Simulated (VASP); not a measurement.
# TiRe in VASP: notebook, part 2 of 2

VASP 6.6.1.

## 3. Electric field gradients, PBEsol (15.00 Å³/atom)

This run uses another cell than the first one, of 15.00 Å³/atom.

Contents of INCAR:

```
SYSTEM = TiRe
ALGO = Normal
EDIFF = 1E-8
ENCUT = 520
GGA = PS
ISIF = 2
ISMEAR = -1
LASPH = .TRUE.
LCHARG = .FALSE.
LEFG = .TRUE.
LREAL = .FALSE.
LWAVE = .FALSE.
NBANDS = 16
NELM = 60
PREC = Accurate
SIGMA = 0.05
```

Contents of KPOINTS:

```
k-points
0
G
  13 13 13
  0 0 0
```

Contents of POSCAR:

```
TiRe
1.0
    3.1075718285      0.0000000000      0.0000000000
    0.0000000000      3.1075718285      0.0000000000
    0.0000000000      0.0000000000      3.1075718285
Ti Re
1 1
Direct
    0.5000000000      0.5000000000      0.5000000000
    0.0000000000      0.0000000000      0.0000000000
```

Potentials or basis: VASP PAW PBE potentials, release 64 (Ti_sv, Re).

On the command line:

```sh
cat potpaw_PBE.64/Ti_sv/POTCAR potpaw_PBE.64/Re/POTCAR > POTCAR
mpirun -np 1 vasp_std > vasp.out
```

OUTCAR:

```text
SYSTEM = TiRe
   EDIFF = 1E-8
   ENCUT = 520
   GGA = PS
   ISIF = 2
   ISMEAR = -1
   LASPH = .TRUE.
   LREAL = .FALSE.
   NELM = 60
   PREC = Accurate

 ion  position               nearest neighbor table
   1  0.500  0.500  0.500-   2 2.69   2 2.69   2 2.69   2 2.69   2 2.69   2 2.69   2 2.69   2 2.69

   2  0.000  0.000  0.000-   1 2.69   1 2.69   1 2.69   1 2.69   1 2.69   1 2.69   1 2.69   1 2.69

  LATTYP: Found a simple cubic cell.
 ALAT       =     3.1075718285

  Lattice vectors:

 A1 = (   3.1075718285,   0.0000000000,   0.0000000000)
 A2 = (   0.0000000000,   3.1075718285,   0.0000000000)
 A3 = (   0.0000000000,   0.0000000000,   3.1075718285)

Analysis of symmetry for initial positions (statically):
=====================================================================
 Subroutine PRICEL returns:
 Original cell was already a primitive cell.

 Routine SETGRP: Setting up the symmetry group for a
 simple cubic supercell.

 Subroutine GETGRP returns: Found 48 space group operations
 (whereof 48 operations were pure point group operations)
 out of a pool of 48 trial point group operations.

The static configuration has the point symmetry O_h .

Analysis of symmetry for dynamics (positions and initial velocities):
=====================================================================
 Subroutine PRICEL returns:
 Original cell was already a primitive cell.

 Routine SETGRP: Setting up the symmetry group for a
 simple cubic supercell.

 Subroutine GETGRP returns: Found 48 space group operations
 (whereof 48 operations were pure point group operations)
 out of a pool of 48 trial point group operations.

The dynamic configuration has the point symmetry O_h .

 Subroutine INISYM returns: Found 48 space group operations
 (whereof 48 operations are pure point group operations),
 and found     1 'primitive' translations

----------------------------------------------------------------------------------------

                                     Primitive cell

  volume of cell :      30.0098

  direct lattice vectors                    reciprocal lattice vectors
     3.107571828  0.000000000  0.000000000     0.321794654  0.000000000  0.000000000
     0.000000000  3.107571828  0.000000000     0.000000000  0.321794654  0.000000000
     0.000000000  0.000000000  3.107571828     0.000000000  0.000000000  0.321794654

  length of vectors
     3.107571828  3.107571828  3.107571828     0.321794654  0.321794654  0.321794654

  position of ions in fractional coordinates (direct lattice)
     0.500000000  0.500000000  0.500000000
     0.000000000  0.000000000  0.000000000

  ion indices of the primitive-cell ions
   primitive index   ion index
                 1           1
                 2           2

----------------------------------------------------------------------------------------

 KPOINTS: k-points

Automatic generation of k-mesh.
 Grid dimensions read from file:
 generate k-points for:   13   13   13
[... 66 lines left out ...]
   EDIFFG = 0.1E-06   stopping-criterion for IOM
   NSW    =      0    number of steps for IOM
   IBRION =     -1    ionic relax: 0-MD 1-quasi-New 2-CG
   NFREE  =      0    steps in history (QN), initial steepest desc. (CG)
   ISIF   =      2    stress and relaxation
   ISYM   =      2    0-nonsym 1-usesym 2-fastsym
   POTIM  = 0.5000    time-step for ionic-motion
   TEBEG  =    0.0;   TEEND  =   0.0 temperature during run
   PSTRESS=    0.0 pullay stress
   NELECT =      19.0000    total number of electrons
   NUPDOWN=      -1.0000    fix difference up-down
   EMIN   =  10.00;   EMAX   =-10.00  energy-range for DOS
   EFERMI =   0.00;   METHOD = LEGACY
   ISMEAR =    -1;   SIGMA  =   0.05  broadening in eV -4-tet -1-fermi 0-gaus
   EFERMI_NEDOS =   21; number of points for ismear=-14 and -15
   IALGO  =     38    algorithm
   IMIX   =      4    mixing-type and parameters
     AMIX     =   0.40;   BMIX     =  1.00
     AMIX_MAG =   1.60;   BMIX_MAG =  1.00
  volume/ion in A,a.u.               =      15.00       101.26
  Fermi-wavevector in a.u.,A,eV,Ry     =   1.405740  2.656463 26.886522  1.976104
  Thomas-Fermi vector in A             =   2.528170
   LORBIT       =      0    0 simple, 1 ext, 2 COOP (PROOUT), +10 PAW based schemes
   GGA     = PS    functional components
   LHFCALC =     F    Hartree Fock is set to
   AEXX    =    0.0000 exact exchange contribution
   IVDW    =     0    specifies the selected vdW correction
   LEPSILON=     F    determine dielectric tensor
   LRPA    =     F    only Hartree local field effects (RPA)
 non-spin polarized calculation
  energy-cutoff  :      520.00
  volume of cell :       30.01
 maximum number of plane-waves:       831
 NGX is ok and might be reduce to    24
   NGX = 11   NGY = 11   NGZ = 11

 number of electron      18.9999999 magnetization

 Free energy of the ion-electron system (eV)
  ---------------------------------------------------
  ext. energy  EPLUGINS =         0.00000000
  ---------------------------------------------------
  free energy    TOTEN  =       -22.51123447 eV

  energy without entropy =      -22.49935716  energy(sigma->0) =      -22.50529582

 E-fermi :   8.1050     XC(G=0): -13.0568

 val. band max:        8.0961264846   @ k =   0.0000   0.0000   0.0000
 cond. band min:       8.1193854391   @ k =   0.4615   0.3077   0.1538
 fundamental gap:      0.0232589544
 Fermi energy:         8.1049769542

 k-point     1 :       0.0000    0.0000    0.0000
  band No.  band energies     occupation
      1     -47.7101      2.00000
      2     -23.9801      2.00000
      3     -23.9801      2.00000
      4     -23.9801      2.00000
      5       0.4215      2.00000
      6       3.8970      2.00000
[... 433 lines left out ...]
      3     -24.1044      2.00000
      4     -23.9620      2.00000
      5       3.5157      2.00000
      6       4.4966      2.00000
[... 8 lines left out ...]
     15      13.2863      0.00000
     16      13.7943      0.00000

 [... further k-points ...]
[... 5 lines left out ...]
  --------------------------------------------------------------------------------------
  -------------------------------------------------------------------------------------
  Total       -1.0793224     -1.0793224     -1.0793224     -0.0000000     -0.0000000      0.0000000
  in kB      -57.6233146    -57.6233146    -57.6233146     -0.0000000     -0.0000000      0.0000000
  external PRESSURE =     -57.6233146 kB  Pullay stress =       0.0000000 kB

 VOLUME and BASIS-vectors are now :
 -----------------------------------------------------------------------------
  energy-cutoff  :      520.00
  volume of cell :       30.01
      direct lattice vectors                 reciprocal lattice vectors
     3.107571828  0.000000000  0.000000000     0.321794654  0.000000000  0.000000000
     0.000000000  3.107571828  0.000000000     0.000000000  0.321794654  0.000000000
     0.000000000  0.000000000  3.107571828     0.000000000  0.000000000  0.321794654

 POSITION                                       TOTAL-FORCE (eV/Angst)
 -----------------------------------------------------------------------------------
      1.55379      1.55379      1.55379         0.000000      0.000000      0.000000
      0.00000      0.00000      0.00000         0.000000      0.000000      0.000000
 -----------------------------------------------------------------------------------
    total drift:                                0.000000      0.000000     -0.000000

  FREE ENERGIE OF THE ION-ELECTRON SYSTEM (eV)
  ---------------------------------------------------
  free  energy   TOTEN  =       -22.5112344745 eV

  energy  without entropy=      -22.4993571601  energy(sigma->0) =      -22.50529582

 Electric field gradients (V/A^2)
---------------------------------------------------------------------
 ion       V_xx      V_yy      V_zz      V_xy      V_xz      V_yz
---------------------------------------------------------------------
   1      -0.000    -0.000    -0.000    -0.000     0.000    -0.000
   2       0.000     0.000     0.000     0.000     0.000     0.000
---------------------------------------------------------------------

 Electric field gradients after diagonalization (V/A^2)
 (convention: |V_zz| > |V_xx| > |V_yy|)
----------------------------------------------------------------------
 ion       V_xx      V_yy      V_zz     asymmetry (V_yy - V_xx)/ V_zz
----------------------------------------------------------------------
   1      -0.000    -0.000    -0.000      -0.211
   2       0.000     0.000     0.000      -0.196
----------------------------------------------------------------------

           NMR quadrupolar parameters

 Cq : quadrupolar parameter    Cq=e*Q*V_zz/h
 eta: asymmetry parameters     (V_yy - V_xx)/ V_zz
 Q  : nuclear electric quadrupole moment in mb (millibarn)
----------------------------------------------------------------------
 ion       Cq(MHz)       eta       Q (mb)
----------------------------------------------------------------------
   1      -0.000      -0.211       1.000
   2       0.000      -0.196       1.000
----------------------------------------------------------------------
```

OSZICAR:

```text
N       E                     dE             d eps       ncg     rms          rms(c)
DAV:   1     0.123884427110E+03    0.12388E+03   -0.99660E+03  4040   0.148E+03
DAV:   2    -0.148050356116E+02   -0.13869E+03   -0.13430E+03  4264   0.524E+02
DAV:   3    -0.235532360802E+02   -0.87482E+01   -0.86498E+01  4232   0.866E+01
DAV:   4    -0.243959980718E+02   -0.84276E+00   -0.83667E+00  3688   0.175E+01
DAV:   5    -0.244800086031E+02   -0.84011E-01   -0.83984E-01  4232   0.597E+00    0.279E+01
DAV:   6    -0.231223338476E+02    0.13577E+01   -0.81396E+00  4368   0.314E+01    0.146E+01
DAV:   7    -0.228897391746E+02    0.23259E+00   -0.56174E+00  4904   0.352E+01    0.480E+00
DAV:   8    -0.225118148809E+02    0.37792E+00   -0.13833E+00  4640   0.135E+01    0.137E+00
DAV:   9    -0.225119795363E+02   -0.16466E-03   -0.60072E-02  4128   0.320E+00    0.782E-01
DAV:  10    -0.225111681099E+02    0.81143E-03   -0.75371E-03  4384   0.112E+00    0.993E-02
DAV:  11    -0.225113760331E+02   -0.20792E-03   -0.80497E-04  3912   0.318E-01    0.918E-02
DAV:  12    -0.225112340553E+02    0.14198E-03   -0.41074E-04  4488   0.203E-01    0.115E-02
DAV:  13    -0.225112340493E+02    0.60577E-08   -0.10852E-05  3440   0.444E-02    0.701E-03
DAV:  14    -0.225112344548E+02   -0.40552E-06   -0.11671E-06  4304   0.183E-02    0.633E-04
DAV:  15    -0.225112344838E+02   -0.29033E-07   -0.48916E-08  3168   0.263E-03    0.520E-04
DAV:  16    -0.225112344745E+02    0.93589E-08   -0.11337E-08  2192   0.128E-03
   1 F= -.22511234E+02 E0= -.22505296E+02  d E =-.118773E-01
```

stdout:

```text
POSCAR found type information on POSCAR TiRe
 POSCAR found :  2 types and       2 ions
 scaLAPACK will be used
 -----------------------------------------------------------------------------
|                                                                             |
|                                                                             |
|     You enforced a specific xc type in the INCAR file but a different       |
|     I HOPE YOU KNOW WHAT YOU ARE DOING!                                     |
|                                                                             |
 -----------------------------------------------------------------------------

 LDA part: xc-table for (Slater+PW92), standard interpolation
 POSCAR, INCAR and KPOINTS ok, starting setup
 FFT: planning ... GRIDC
 FFT: planning ... GRID_SOFT
 FFT: planning ... GRID
 WAVECAR not read
 entering main loop
ion   1

ion   2
```

Wall time 22 s (1 thread of Intel Xeon Platinum 8488C (Sapphire Rapids), shared host); peak memory 0.17 GiB.

Results:

- Free energy: -22.5112 eV
- Pressure: -5.8 GPa
- Band gap on the k mesh: zero (an odd number of electrons rules out a gap without spin polarisation)
- Largest electric field gradient by atom: under 0.05 V/Å² on every atom

Caveat: the cell stands under tension; the PAW data sets were made with another functional, which shifts forces and pressure a little; spin-orbit coupling is left out, which moves the levels of the heavy elements.

The gap in the log of VASP goes by the Fermi energy; the results here count the filled bands.